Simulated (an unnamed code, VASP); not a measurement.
## Li2O in two plane-wave programs

Aim: how closely do two programs agree when they are given the same cell, functional and k mesh?

Method: plane waves, with VASP 6.6.1 beside it; single point at PBEsol, in the unnamed code.

## 1. The starting structure

The structure is cubic, space group Fm-3m (No. 225). Conventional cell: a = 4.610 Å, b = 4.610 Å, c = 4.610 Å, α = 90.00°, β = 90.00°, γ = 90.00°. Nearest to O lie 8 Li at 2.00 Å. Nearest to Li lie 4 O at 2.00 Å. Farther neighbours and most contacts between anions are not listed.

## 2. VASP: single point, PBEsol

With cell and atoms fixed, the geometry can't cause a difference; cores, projectors, grids and the points listed under the comparison can.

Lines of VASP's logs that name or quote its potential files are left out.

INCAR reads:

```
SYSTEM = Li2O
PREC = Accurate
ENCUT = 650
EDIFF = 1E-05
NELM = 100
ISMEAR = 0
SIGMA = 0.05
LREAL = .FALSE.
ALGO = Normal
GGA = PS
NBANDS = 12
LORBIT = 11
LWAVE = .FALSE.
LCHARG = .FALSE.
KPAR = 4
```

POSCAR reads:

```
Li2O
1.0
    0.0000000000      2.3050000000      2.3050000000
    2.3050000000      0.0000000000      2.3050000000
    2.3050000000      2.3050000000      0.0000000000
O Li
1 2
Direct
    0.0000000000      0.0000000000      0.0000000000
    0.7500000000      0.7500000000      0.7500000000
    0.2500000000      0.2500000000      0.2500000000
```

KPOINTS reads:

```
Automatic mesh
0
Gamma
8 8 8
0 0 0
```

The projector-augmented-wave data sets are O and Li_sv (PBE family, release 64).

Started as:

```console
mpirun -np 4 vasp_std
```

Numbers of over 12 decimals in the logs are rounded to 6 here.

What it wrote:

```text
[banner, memory and clock lines left out]
running    4 mpi-ranks, on    1 nodes
 distrk:  each k-point on    1 cores,    4 groups
 distr:  one band on    1 cores,    1 groups

 POSCAR found type information on POSCAR O Li
 POSCAR found :  2 types and       3 ions
|                                                                             |
|               ----> ADVICE to this user running VASP <----                  |
|                                                                             |
|     You enforced a specific xc type in the INCAR file but a different       |
|     [... a line on the potential file left out ...]
|     I HOPE YOU KNOW WHAT YOU ARE DOING!                                     |
|                                                                             |

 LDA part: xc-table for (Slater+PW92), standard interpolation
 POSCAR, INCAR and KPOINTS ok, starting setup
 FFT: planning ... GRIDC
 FFT: planning ... GRID_SOFT
 FFT: planning ... GRID
 WAVECAR not read
 entering main loop
       N       E                     dE             d eps       ncg     rms          rms(c)
DAV:   1     0.533546499566E+02    0.53355E+02   -0.67500E+03   696   0.126E+03
DAV:   2    -0.108125229709E+02   -0.64167E+02   -0.61224E+02   816   0.258E+02
DAV:   3    -0.163173770843E+02   -0.55049E+01   -0.54608E+01  1312   0.573E+01
DAV:   4    -0.163664946765E+02   -0.49118E-01   -0.49111E-01   808   0.643E+00
DAV:   5    -0.163668515994E+02   -0.35692E-03   -0.35692E-03   972   0.439E-01    0.700E+00
DAV:   6    -0.148108520273E+02    0.15560E+01   -0.77797E+00   712   0.155E+01    0.282E+00
DAV:   7    -0.147660427786E+02    0.44809E-01   -0.19442E-01   804   0.329E+00    0.146E+00
DAV:   8    -0.147538280150E+02    0.12215E-01   -0.64400E-02   716   0.263E+00    0.368E-01
DAV:   9    -0.147525050933E+02    0.13229E-02   -0.58950E-03   900   0.675E-01    0.110E-01
DAV:  10    -0.147527907379E+02   -0.28564E-03   -0.58379E-04   760   0.210E-01    0.513E-02
DAV:  11    -0.147527657162E+02    0.25022E-04   -0.46930E-05   820   0.813E-02    0.113E-02
DAV:  12    -0.147527657717E+02   -0.55464E-07   -0.43668E-06   516   0.252E-02
   1 F= -.14752766E+02 E0= -.14752766E+02  d E =-.427490E-31
```

OUTCAR, selected parts (step 2):

```text
ion  position               nearest neighbor table
   1  0.000  0.000  0.000-   2 2.00   3 2.00   2 2.00   2 2.00   2 2.00   3 2.00   3 2.00   3 2.00

  LATTYP: Found a face centered cubic cell.
 ALAT       =     4.6100000000

 Subroutine GETGRP returns: Found 48 space group operations
 (whereof 48 operations were pure point group operations)

The static configuration has the point symmetry O_h .

 Found     29 irreducible k-points:

   k-points           NKPTS =     29   k-points in BZ     NKDIM =     29   number of bands    NBANDS=     12

   dimension x,y,z NGX =    28 NGY =   28 NGZ =   28
   dimension x,y,z NGXF=    56 NGYF=   56 NGZF=   56

   ENCUT  =  650.0 eV  47.77 Ry    6.91 a.u.   6.78  6.78  6.78*2*pi/ulx,y,z

   NELECT =      12.0000    total number of electrons

 k-points in reciprocal lattice and weights: Automatic mesh
   0.00000000  0.00000000  0.00000000       0.002
   0.12500000  0.00000000  0.00000000       0.016
   0.25000000  0.00000000  0.00000000       0.016
   0.37500000  0.00000000  0.00000000       0.016
   0.50000000  0.00000000  0.00000000       0.008
   0.12500000  0.12500000  0.00000000       0.012
   0.25000000  0.12500000  0.00000000       0.047
   0.37500000  0.12500000  0.00000000       0.047
   0.50000000  0.12500000  0.00000000       0.047
[...]
-0.37500000  0.50000000  0.12500000       0.023
  -0.25000000  0.50000000  0.25000000       0.012

 average (electrostatic) potential at core
       1 -70.9736       2 -60.1101       3 -60.1101

 E-fermi :   1.6556

 k-point     1 :       0.0000    0.0000    0.0000
  band No.  band energies     occupation
    ...
      2     -40.6482      2.00000
      3     -14.1065      2.00000
      4       1.2571      2.00000
      5       1.2571      2.00000
      6       1.2571      2.00000
      7       6.4657      0.00000
      8      13.0937      0.00000
      9      13.0937      0.00000
     10      13.0937      0.00000
     11      20.1503      0.00000
    ...

 k-point     2 :       0.1250    0.0000    0.0000
  band No.  band energies     occupation
    ...
      2     -40.6594      2.00000
      3     -14.0762      2.00000
      4       0.7346      2.00000
      5       1.1838      2.00000
      6       1.1838      2.00000
      7       6.8853      0.00000
      8      13.1206      0.00000
      9      13.3103      0.00000
     10      13.3103      0.00000
     11      18.8112      0.00000
    ...

 k-point     3 :       0.2500    0.0000    0.0000
  band No.  band energies     occupation
    ...
      2     -40.6933      2.00000
      3     -13.9992      2.00000
      4      -0.3277      2.00000
      5       1.0170      2.00000
      6       1.0170      2.00000
      7       7.8840      0.00000
      8      12.9132      0.00000
      9      13.5675      0.00000
     10      13.5676      0.00000
     11      17.9635      0.00000
    ...

  Total       -0.2671424     -0.2671424     -0.2671424      0.0000000     -0.0000000      0.0000000
  in kB      -17.4747347    -17.4747347    -17.4747347      0.0000000     -0.0000000      0.0000000
  external PRESSURE =     -17.4747347 kB  Pullay stress =       0.0000000 kB

  energy-cutoff  :      650.00
  volume of cell :       24.49
      direct lattice vectors                 reciprocal lattice vectors
     0.000000000  2.305000000  2.305000000    -0.216919740  0.216919740  0.216919740
     2.305000000  0.000000000  2.305000000     0.216919740 -0.216919740  0.216919740
     2.305000000  2.305000000  0.000000000     0.216919740  0.216919740 -0.216919740

 POSITION                                       TOTAL-FORCE (eV/Angst)
 -----------------------------------------------------------------------------------
      0.00000      0.00000      0.00000        -0.000000      0.000000      0.000000
      3.45750      3.45750      3.45750         0.000000      0.000000      0.000000
      1.15250      1.15250      1.15250        -0.000000     -0.000000     -0.000000
 -----------------------------------------------------------------------------------
    total drift:                                0.000000      0.000000      0.000000

  FREE ENERGIE OF THE ION-ELECTRON SYSTEM (eV)
  ---------------------------------------------------
  free  energy   TOTEN  =       -14.7527657717 eV

  energy  without entropy=      -14.7527657717  energy(sigma->0) =      -14.75276577

 total charge
# of ion       s       p       d       tot
------------------------------------------
    1        1.526   3.486   0.000   5.012
    2        2.036   0.096   0.000   2.132
    3        2.036   0.096   0.000   2.132
--------------------------------------------------
tot          5.599   3.678   0.000   9.276

[... 3 further parts left out ...]
```

The gap is read on the k-mesh alone, so it is an upper bound where the band edges lie off the mesh. The PAW data sets were made with PBE, which is usual practice but a small mismatch for other functionals.

## 3. The unnamed code: single point, PBEsol

The unnamed code runs on its default PAW (the set named soft_2) files.

The same cell, functional, mesh and smearing now go to the unnamed code, which takes its cutoff from its data sets.

input.yaml reads:

```yaml
crystal:
  lattice:
    - [0.0, 2.305, 2.305]
    - [2.305, 0.0, 2.305]
    - [2.305, 2.305, 0.0]
  atoms:
    - { symbol: O, position: [0.0, 0.0, 0.0] }
    - { symbol: Li, position: [0.75, 0.75, 0.75] }
    - { symbol: Li, position: [0.25, 0.25, 0.25] }
hamiltonian:
  xc: pbesol
  pseudopotentials: { kind: paw }
kpoints:
  mp_grid: { grid: [8, 8, 8] }
scf:
  occupations: { method: gaussian, width: 0.05 }
  n_extra_bands: 4
output:
  forces: true
  stress: true
  eigenvalues: true
```

Started as:

```console
dft run input.yaml --threads 2 --pin off --max-ram 4608MiB --backend cpu --events-out ev --progress --plain --runs-dir out
```

What it wrote:

```text
scf.n_extra_bands = 4 over 6 filled bands (N_el = 12.0): the run solves 10 bands
Engine: dft, aarch64-unknown-linux-gnu
Pseudopotentials: kind: paw
Pseudopotential: O, paw, valence charge 6, recommended cutoff 420 eV (normal), O.paw
Pseudopotential: Li, paw, valence charge 3, recommended cutoff 420 eV (normal), Li.paw
Functional definition: PBEsol
  exchange = pbesol_x
  correlation = pbesol_c
Crystal: 3 atoms, lattice volume = 24.493 Å³
Basis set: ecut = 420 eV, 531 PW (Γ), exchange–correlation on 48×48×48 points (8 copies of the dense FFT grid, shifted against one another)
Bands: 10, of which v1, the nominal top of the filled ones, is band 6 counted from 1 (5 counted from 0)
Symmetry: 48 space group operations
Space group: Fm-3m (ITA 225), of the structure as read, at distance tolerance 2.9e-5 Å
k-points: 29 of 512
Non-local potential: O, projectors of the file, l = 0: 2, l = 1: 2, l = 2: 1
Non-local potential: Li, projectors of the file, l = 0: 3, l = 1: 2, l = 2: 1
PAW form: soft (Blöchl's): semilocal exchange-correlation on the pseudo side does not see the compensation charge
PAW frozen core: O, regenerated for the run's functional, and the local potential with it (the file was generated under x = pbe(κ = 0.804, μ = 0.219515), c = pbe(β = 0.066725))
PAW one-centre angular grid: O, 110 points (default); XC on 64 Gauss nodes
PAW one-centre angular grid: Li, 110 points (default); XC on 64 Gauss nodes
Initial density: superposition of atomic densities (neutral atoms: chi_scale 0, normalization atom), corrected by the library's trained network
Initial wavefunctions: pseudopotential atomic-orbital guess
Functional: x = pbesol(κ = 0.804, μ = 0.123457), c = pbesol(β = 0.046)
SCF iter   1: F=—  HF=-969.889432 eV  |F-HF|=—  |Δ(HF+E_count)|=         —  Δρ=1.30e-2  dr2=3.53e-2  ethr=1.77e-3  ⟨swp⟩=4.9  Hψ=1618  notcnv=0
preconditioner: auto → none  [insulator: Δε(μ)=4.659 eV  Ē_g=15.733 eV  σ=0.050 eV  W_gap=1.00  n_scr=8 (ndim 8)  ℏωp=21.2 eV  f_vac=0.000  D(μ)=0.00/eV (n_scr^D=0)  ε∞_Penn≈2.8]
SCF iter   2: F=—  HF=-969.879540 eV  |F-HF|=—  |Δ(HF+E_count)|=   9.89e-3  Δρ=4.16e-3  dr2=4.33e-3  ethr=2.94e-4  ⟨swp⟩=2.0  Hψ=615  notcnv=0
SCF iter   3: F=—  HF=-969.878394 eV  |F-HF|=—  |Δ(HF+E_count)|=   1.15e-3  Δρ=6.04e-4  dr2=3.12e-5  ethr=3.61e-5  ⟨swp⟩=2.4  Hψ=418  notcnv=0
SCF iter   4: F=—  HF=-969.878386 eV  |F-HF|=—  |Δ(HF+E_count)|=   8.12e-6  Δρ=1.83e-4  dr2=6.31e-6  ethr=2.60e-7  ⟨swp⟩=2.2  Hψ=394  notcnv=0
iter 5 did not close the SCF: its close was put off for the readings that it lacked (scf_convergence_deferred on its scf_iter line)
SCF iter   5: F=-969.878385 eV  HF=-969.878385 eV  |F-HF|=1.38e-9  |Δ(HF+E_count)|=   1.63e-6  Δρ=4.29e-6  dr2=3.14e-9  ethr=5.26e-8  ⟨swp⟩=2.1  Hψ=381  notcnv=0
SCF iter   6: F=-969.878385 eV  HF=-969.878385 eV  |F-HF|=3.51e-11  |Δ(HF+E_count)|=   1.49e-9  Δρ=1.10e-6  dr2=1.89e-10  ethr=2.62e-11  ⟨swp⟩=1.4  Hψ=856  notcnv=0
SCF 1 converged in 6 iterations: F = -969.878385 eV  dr2 = 1.89e-10
  greatest PAW one-centre occupation: 1.000 electrons in one spin orbital (limit 2), on the Li atom at site 2 (counted from 0), in its partial waves of l = 0
SCF converged after 6 iterations
Free energy (F): -969.878385 eV
Harris-Foulkes:  -969.878385 eV  (|F-HF|=3.51e-11)
Internal energy: -969.878385 eV  (E = F + TS)
E sigma→0 (E₀):  -969.878385 eV
Fermi energy:    5.275148 eV
--- Per-component energies (eV) ---
  E_band       = -171.804015
  E_kinetic    = 221.876518
  E_local      = -564.696461  (includes V_loc(G=0)·N_el)
  E_nonlocal   = -17.642386
  E_hartree    = 185.720520
  E_xc         = -96.105186
  E_vxc        = -123.743863  (∫ρ·V_xc dr)
  E_paw        = -191.587779  (= ΣΔE_a)
  E_vpaw       = -59.041655  (= ΣTr[D̂ρ^β])
  E_aug_tail   = 0.002612  (compensation charges beyond the density's cutoff)
  E_ewald      = -507.481511
  E_core_change = 0.035288  (= ΣΔE_core)
  E_smearing   = -0.000000  (= −TS)
  E_closure    = 0.000000  (closes the sum)
  Σ components = -969.878385   (vs F -969.878385, Δ=0.00e0)
--- Forces (eV/Å), atoms counted from 1 ---
  atom   1  O     -0.00000000     0.00000000    -0.00000000
  atom   2  Li    -0.00000000     0.00000000    -0.00000000
  atom   3  Li     0.00000000     0.00000000    -0.00000000
  max |Σ_I F_I| component: 1.85e-17 eV/Å
--- Stress (GPa, compression-positive) ---
       -1.570288       0.000000      -0.000000
       -0.000000      -1.570288       0.000000
        0.000000      -0.000000      -1.570288
  P = ⅓ Tr σ = -1.5703 GPa (-15.703 kbar)
--- Band table (eV; the first three rows and the last of 29) ---
  k-point 0: bands = ["-39.4116", "-39.0560", "-12.5029", "2.8527", "2.8527", "2.8527", "8.0534", "14.7136", "14.7136", "14.7136"]
  k-point 1: bands = ["-39.3959", "-39.0675", "-12.4734", "2.3310", "2.7799", "2.7799", "8.4737", "14.7368", "14.9302", "14.9302"]
  k-point 2: bands = ["-39.3520", "-39.1011", "-12.3981", "1.2698", "2.6127", "2.6127", "9.4745", "14.5205", "15.1870", "15.1870"]
  k-point 28: bands = ["-39.2138", "-39.2138", "-12.2242", "0.9809", "1.3427", "1.3427", "9.9197", "13.2178", "16.9271", "16.9271"]
```

It took 0.8 s on 2 threads of Arm Neoverse N1, shared host; peak memory 0.26 GiB.

Reading the cycles: dr2 is the Hartree energy of the density residual (eV), the measure of convergence; HF is the Harris–Foulkes estimate of the energy, which meets the free energy F at convergence.

The run ends at a pressure of -1.57 GPa.

## 4. Comparison

Known differences besides the PAW data sets themselves: the cutoff is 420 eV in the unnamed code and 650 eV in VASP; the unnamed code makes its cores anew for this functional, VASP keeps those of its PBE data sets; VASP leaves aspherical gradient terms in its spheres out (LASPH is not set), the unnamed code keeps them. Total energies have different zeros and are not compared.

Compared:

| quantity | unnamed code | VASP | difference |
| --- | --- | --- | --- |
| pressure (GPa) | -1.57 | -1.75 | +0.18 |
| gap on the k mesh (eV) | 4.845 | 4.832 | +0.013 |

The unnamed code's pressure holds a Pulay correction of 0.53 GPa; VASP's holds none.

## 5. What came out

```yaml
difference_in_gap_on_the_k_mesh_single_point_pbesol: 0.013 eV
```

**Reading.** The difference in gap on the k mesh is 0.013 eV (single point, PBEsol), within the 0.08 eV picked in this series as the mark of a large difference. How closely two codes agree says nothing of how well the functional describes the real material.

[Lines on the potential files, build, host, timing and source positions are cut from VASP's logs without a mark.]

[Logs are printed without paths, hosts, clocks, repeated set-up lines and the standing remarks that a program may print on its own settings, such as how far it seeks lower states.]

[Hosts, paths, dates, database ids (printed as entryN), source tags and the programs' standing remarks are cut or masked in the printed files.]
